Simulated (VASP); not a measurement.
# LaSi2Os2 (I4/mmm) in VASP: single point with r2SCAN

Aim: the single point of LaSi2Os2 with r2SCAN.

All numbers are computed with VASP 6.6.1; they aren't measurements. Logs are shortened: lines on timing, memory, paths and dates and some standing lists are left out, and cuts for length are marked.

## (1) The cell of the first run

It takes space group I4/mmm (No. 139, tetragonal). Conventional cell: a = 4.187 Å, b = 4.187 Å, c = 10.031 Å, α = 90.00°, β = 90.00°, γ = 90.00°. Within 3.3 Å of Os (site symmetry -4m2) lie 4 Si at 2.44 Å and 4 Os at 2.96 Å and 4 La at 3.27 Å. Within 3.3 Å of Si (site symmetry 4mm) lie 4 Os at 2.44 Å and 1 Si at 2.51 Å and 4 La at 3.22 Å. La (site symmetry 4/mmm) has 10 Si at 3.22 to 3.76 Å and 8 Os at 3.27 Å and 4 La at 4.19 Å within 4.2 Å.

## (2) Single point, r2SCAN

The input, POSCAR:

```
LaSi2Os2
1.0
    0.0000000000      4.1870320000      0.0000000000
    4.1870320000      0.0000000000      0.0000000000
    2.0935160000      2.0935160000     -5.0155150000
Os Si La
2 2 1
Direct
    0.7500000000      0.2500000000      0.5000000000
    0.2500000000      0.7500000000      0.5000000000
    0.3750000000      0.3750000000      0.2500000000
    0.6250000000      0.6250000000      0.7500000000
    0.0000000000      0.0000000000      0.0000000000
```

The input, INCAR.step1:

```
PREC = Accurate ; ENCUT = 620
ISMEAR = -1 ; SIGMA = 0.1384
LREAL = F ; LASPH = T
NELM = 200 ; NBANDS = 34
GGA = PE ; ALGO = Normal
EDIFF = 1E-5 ; LWAVE = T
LCHARG = F ; GGA_COMPAT = F
LMAXMIX = 6
```

The input, INCAR.step2:

```
PREC = Accurate ; ENCUT = 620
EDIFF = 1E-6 ; ISMEAR = -1
SIGMA = 0.1384 ; LREAL = F
LASPH = T ; NELM = 200
ALGO = Normal ; ISIF = 2
LWAVE = F ; LCHARG = F
METAGGA = R2SCAN ; LMIXTAU = T
NBANDS = 34 ; ISTART = 1
GGA_COMPAT = F ; LMAXMIX = 6
```

The input, KPOINTS:

```
regular mesh
0
Gamma
  5 5 5
```

Potentials or basis: VASP PAW PBE potentials, release 64 (Os_sv_GW, Si, La).

On the command line:

```
> cat potpaw_PBE.64/Os_sv_GW/POTCAR potpaw_PBE.64/Si/POTCAR potpaw_PBE.64/La/POTCAR > POTCAR
> cp INCAR.step1 INCAR
> mpirun -np 1 vasp_std > vasp.out
> cp INCAR.step2 INCAR
> mpirun -np 1 vasp_std > vasp.out
```

OUTCAR:

```text
PREC = Accurate
   ENCUT = 620
   EDIFF = 1E-6
   ISMEAR = -1
   LREAL = F
   LASPH = T
   NELM = 200
   ISIF = 2
   METAGGA = R2SCAN
   ISTART = 1

 ion  position               nearest neighbor table
   1  0.750  0.250  0.500-   3 2.44   3 2.44   4 2.44   4 2.44   2 2.96   2 2.96   2 2.96   2 2.96
                             5 3.27   5 3.27   5 3.27   5 3.27
   2  0.250  0.750  0.500-   3 2.44   3 2.44   4 2.44   4 2.44   1 2.96   1 2.96   1 2.96   1 2.96
                             5 3.27   5 3.27   5 3.27   5 3.27
   3  0.375  0.375  0.250-   1 2.44   2 2.44   2 2.44   1 2.44   4 2.51   5 3.22   5 3.22   5 3.22
                             5 3.22
   4  0.625  0.625  0.750-   2 2.44   1 2.44   1 2.44   2 2.44   3 2.51   5 3.22   5 3.22   5 3.22
                             5 3.22
   5  0.000  0.000  0.000-   4 3.22   4 3.22   4 3.22   3 3.22   4 3.22   3 3.22   3 3.22   3 3.22
                             2 3.27   1 3.27   2 3.27   1 3.27   1 3.27   2 3.27   2 3.27   1 3.27

  LATTYP: Found a body centered tetragonal cell.
 ALAT       =     4.1870320000
 C/A-ratio  =     2.3957376012

  Lattice vectors:

 A1 = (  -2.0935160000,   2.0935160000,   5.0155150000)
 A2 = (   2.0935160000,  -2.0935160000,   5.0155150000)
 A3 = (   2.0935160000,   2.0935160000,  -5.0155150000)

Analysis of symmetry for initial positions (statically):
=====================================================================
 Subroutine PRICEL returns:
 Original cell was already a primitive cell.

 Routine SETGRP: Setting up the symmetry group for a
 body centered tetragonal supercell.

 Subroutine GETGRP returns: Found 16 space group operations
 (whereof 16 operations were pure point group operations)
 out of a pool of 16 trial point group operations.

The static configuration has the point symmetry D_4h.

Analysis of symmetry for dynamics (positions and initial velocities):
=====================================================================
 Subroutine PRICEL returns:
 Original cell was already a primitive cell.

 Routine SETGRP: Setting up the symmetry group for a
 body centered tetragonal supercell.

 Subroutine GETGRP returns: Found 16 space group operations
 (whereof 16 operations were pure point group operations)
 out of a pool of 16 trial point group operations.

The dynamic configuration has the point symmetry D_4h.

 Subroutine INISYM returns: Found 16 space group operations
 (whereof 16 operations are pure point group operations),
 and found     1 'primitive' translations

----------------------------------------------------------------------------------------

                                     Primitive cell

  volume of cell :      87.9282

  direct lattice vectors                    reciprocal lattice vectors
     0.000000000  4.187032000  0.000000000     0.000000000  0.238832662  0.099690660
     4.187032000  0.000000000  0.000000000     0.238832662  0.000000000  0.099690660
     2.093516000  2.093516000 -5.015515000     0.000000000  0.000000000 -0.199381320

  length of vectors
     4.187032000  4.187032000  5.824174551     0.258803532  0.258803532  0.199381320

  position of ions in fractional coordinates (direct lattice)
     0.750000000  0.250000000  0.500000000
     0.250000000  0.750000000  0.500000000
     0.375000000  0.375000000  0.250000000
     0.625000000  0.625000000  0.750000000
     0.000000000  0.000000000  0.000000000

  ion indices of the primitive-cell ions
   primitive index   ion index
                 1           1
                 2           2
                 3           3
                 4           4
                 5           5

----------------------------------------------------------------------------------------

 KPOINTS: regular mesh

Automatic generation of k-mesh.
 Grid dimensions read from file:
 generate k-points for:    5    5    5

 Generating k-lattice:

  Cartesian coordinates                     Fractional coordinates (reciprocal lattice)
     0.000000000  0.047766532  0.019938132     0.200000000  0.000000000  0.000000000
     0.047766532  0.000000000  0.019938132     0.000000000  0.200000000  0.000000000
     0.000000000  0.000000000 -0.039876264     0.000000000  0.000000000  0.200000000

  Length of vectors
     0.051760706  0.051760706  0.039876264

  Shift w.r.t. Gamma in fractional coordinates (k-lattice)
     0.000000000  0.000000000  0.000000000

 Subroutine IBZKPT returns following result:
 ===========================================

 Found     18 irreducible k-points:

 Following reciprocal coordinates:
            Coordinates               Weight
  0.000000  0.000000  0.000000      1.000000
  0.200000  0.000000  0.000000      8.000000
  0.400000  0.000000  0.000000      8.000000
  0.200000  0.200000  0.000000      8.000000
  0.400000  0.200000  0.000000     16.000000
 -0.400000  0.200000 -0.000000     16.000000
[... 10 lines left out ...]
  0.000000  0.000000  0.400000      2.000000
 -0.200000  0.000000  0.400000      4.000000
   k-points           NKPTS =     18   k-points in BZ     NKDIM =     18   number of bands    NBANDS=     34
   number of dos      NEDOS =    301   number of ions     NIONS =      5
   total plane-waves  NPLWV =  62208
   dimension x,y,z NGX =    36 NGY =   36 NGZ =   48
   dimension x,y,z NGXF=    72 NGYF=   72 NGZF=   96
   ions per type =               2   2   1
   NGX,Y,Z   is equivalent  to a cutoff of  14.29, 14.29, 13.70 a.u.
   NGXF,Y,Z  is equivalent  to a cutoff of  28.59, 28.59, 27.40 a.u.
 SYSTEM =  unknown system
   PREC   = accura    normal or accurate (medium, high low for compatibility)
   ISTART =      1    job   : 0-new  1-cont  2-samecut
   ICHARG =      0    charge: 1-file 2-atom 10-const
   ISPIN  =      1    spin polarized calculation?
   LNONCOLLINEAR =      F non collinear calculations
   LSORBIT =      F    spin-orbit coupling
   LASPH  =      T    aspherical Exc in radial PAW
   ENCUT  =  620.0 eV  45.57 Ry    6.75 a.u.   8.50  8.50 11.82*2*pi/ulx,y,z
   NELM   =    200;   NELMIN=  2; NELMDL=  0     # of ELM steps
   EDIFF  = 0.1E-05   stopping-criterion for ELM
   LREAL  =      F    real-space projection
   EDIFFG = 0.1E-04   stopping-criterion for IOM
   NSW    =      0    number of steps for IOM
   IBRION =     -1    ionic relax: 0-MD 1-quasi-New 2-CG
   NFREE  =      0    steps in history (QN), initial steepest desc. (CG)
   ISIF   =      2    stress and relaxation
   ISYM   =      2    0-nonsym 1-usesym 2-fastsym
   POTIM  = 0.5000    time-step for ionic-motion
   TEBEG  =    0.0;   TEEND  =   0.0 temperature during run
   PSTRESS=    0.0 pullay stress
   NELECT =      51.0000    total number of electrons
   NUPDOWN=      -1.0000    fix difference up-down
   EMIN   =  10.00;   EMAX   =-10.00  energy-range for DOS
   EFERMI =   0.00;   METHOD = LEGACY
   ISMEAR =    -1;   SIGMA  =   0.14  broadening in eV -4-tet -1-fermi 0-gaus
   EFERMI_NEDOS =   21; number of points for ismear=-14 and -15
   IALGO  =     38    algorithm
   IMIX   =      4    mixing-type and parameters
     AMIX     =   0.40;   BMIX     =  1.00
     AMIX_MAG =   1.60;   BMIX_MAG =  1.00
  volume/ion in A,a.u.               =      17.59       118.67
  Fermi-wavevector in a.u.,A,eV,Ry     =   1.365281  2.580008 25.361171  1.863993
  Thomas-Fermi vector in A             =   2.491524
   LORBIT       =      0    0 simple, 1 ext, 2 COOP (PROOUT), +10 PAW based schemes
   METAGGA = R2SCAN    functional components
   LHFCALC =     F    Hartree Fock is set to
   AEXX    =    0.0000 exact exchange contribution
   IVDW    =     0    specifies the selected vdW correction
   LEPSILON=     F    determine dielectric tensor
   LRPA    =     F    only Hartree local field effects (RPA)
 non-spin polarized calculation
  energy-cutoff  :      620.00
  volume of cell :       87.93
 maximum number of plane-waves:      3120
 NGX is ok and might be reduce to    36
   NGX = 17   NGY = 17   NGZ = 23

 number of electron      51.0000000 magnetization

 Free energy of the ion-electron system (eV)
  ---------------------------------------------------
  ext. energy  EPLUGINS =         0.00000000
  ---------------------------------------------------
  free energy    TOTEN  =      -159.17941873 eV

  energy without entropy =     -159.00464853  energy(sigma->0) =     -159.09203363

 E-fermi :  10.3869     XC(G=0): -12.7805

 val. band max:       10.3428662168   @ k =   0.0000   0.0000   0.2000
 cond. band min:      10.4054079051   @ k =  -0.2000   0.0000   0.4000
 fundamental gap:      0.0625416883
 Fermi energy:        10.3868517643

 k-point     1 :       0.0000    0.0000    0.0000
  band No.  band energies     occupation
      1     -77.0669      2.00000
      2     -77.0442      2.00000
      3     -36.0272      2.00000
      4     -36.0272      2.00000
      5     -35.8280      2.00000
      6     -35.7946      2.00000
[... 26 lines left out ...]
     33      13.8619      0.00000
     34      13.9107      0.00000

 k-point     2 :       0.2000    0.0000    0.0000
  band No.  band energies     occupation
      1     -77.0648      2.00000
      2     -77.0465      2.00000
      3     -36.0072      2.00000
      4     -36.0053      2.00000
      5     -35.8226      2.00000
      6     -35.8190      2.00000
[... 26 lines left out ...]
     33      13.8034      0.00000
     34      13.8926      0.00000

 k-point     3 :       0.4000    0.0000    0.0000
  band No.  band energies     occupation
      1     -77.0590      2.00000
      2     -77.0521      2.00000
      3     -35.9524      2.00000
      4     -35.9477      2.00000
      5     -35.8805      2.00000
      6     -35.8758      2.00000
[... 26 lines left out ...]
     33      13.8357      0.00000
     34      13.8914      0.00000
[... 482 lines left out ...]
 k-point    17 :       0.0000    0.0000    0.4000
  band No.  band energies     occupation
      1     -77.0670      2.00000
      2     -77.0444      2.00000
      3     -36.0274      2.00000
      4     -36.0274      2.00000
      5     -35.8289      2.00000
      6     -35.7947      2.00000
[... 26 lines left out ...]
     33      13.7413      0.00000
     34      13.7588      0.00000

 k-point    18 :      -0.2000    0.0000    0.4000
  band No.  band energies     occupation
      1     -77.0648      2.00000
      2     -77.0465      2.00000
      3     -36.0072      2.00000
      4     -36.0054      2.00000
      5     -35.8234      2.00000
      6     -35.8190      2.00000
[... 26 lines left out ...]
     33      13.6839      0.00000
     34      13.7168      0.00000

------------------------ aborting loop because EDIFF is reached ----------------------------------------

  FORCE on cell =-STRESS in cart. coord.  units (eV):
  Direction    XX          YY          ZZ          XY          YZ          ZX
  --------------------------------------------------------------------------------------
  -------------------------------------------------------------------------------------
  Total       -0.3796747     -0.3796747     -1.1697337      0.0000000     -0.0000000     -0.0000000
  in kB       -6.9182165     -6.9182165    -21.3142226      0.0000000     -0.0000000     -0.0000000
  external PRESSURE =     -11.7168852 kB  Pullay stress =       0.0000000 kB

 VOLUME and BASIS-vectors are now :
 -----------------------------------------------------------------------------
  energy-cutoff  :      620.00
  volume of cell :       87.93
      direct lattice vectors                 reciprocal lattice vectors
     0.000000000  4.187032000  0.000000000     0.000000000  0.238832662  0.099690660
     4.187032000  0.000000000  0.000000000     0.238832662  0.000000000  0.099690660
     2.093516000  2.093516000 -5.015515000     0.000000000  0.000000000 -0.199381320

 POSITION                                       TOTAL-FORCE (eV/Angst)
 -----------------------------------------------------------------------------------
      2.09352      4.18703     -2.50776         0.000000     -0.000000     -0.000000
      4.18703      2.09352     -2.50776        -0.000000      0.000000      0.000000
      2.09352      2.09352     -1.25388         0.000000      0.000000     -1.574422
      4.18703      4.18703     -3.76164        -0.000000     -0.000000      1.574422
      0.00000      0.00000      0.00000        -0.000000     -0.000000      0.000000
 -----------------------------------------------------------------------------------
    total drift:                               -0.000000      0.000000      0.000000

  FREE ENERGIE OF THE ION-ELECTRON SYSTEM (eV)
  ---------------------------------------------------
  free  energy   TOTEN  =      -159.1794187291 eV

  energy  without entropy=     -159.0046485299  energy(sigma->0) =     -159.09203363
```

It took 4.5 min on 1 thread of Intel Xeon Platinum 8488C (Sapphire Rapids), shared host; peak memory 0.31 GiB.

What came out:

```
Free energy            : -159.1794 eV
Pressure               : -1.2 GPa
Largest force          : 1.574 eV/Å
Band gap on the k mesh : zero (an odd number of electrons rules out a gap without spin polarisation)
```

Forces in eV/Å, atoms in the order of the input:
```
Os   0.000  0.000  0.000
Os   0.000  0.000  0.000
Si   0.000  0.000 -1.574
Si   0.000  0.000  1.574
La   0.000  0.000  0.000
```

Stress tensor (GPa, compression positive):
```
-0.69  0.00  0.00
 0.00 -0.69  0.00
 0.00  0.00 -2.13
```

Caveat: the PAW data sets were made with another functional, which shifts forces and pressure a little; spin-orbit coupling is left out, which moves the levels of the heavy elements.

The gap in the log of VASP goes by the Fermi energy; the results here count the filled bands.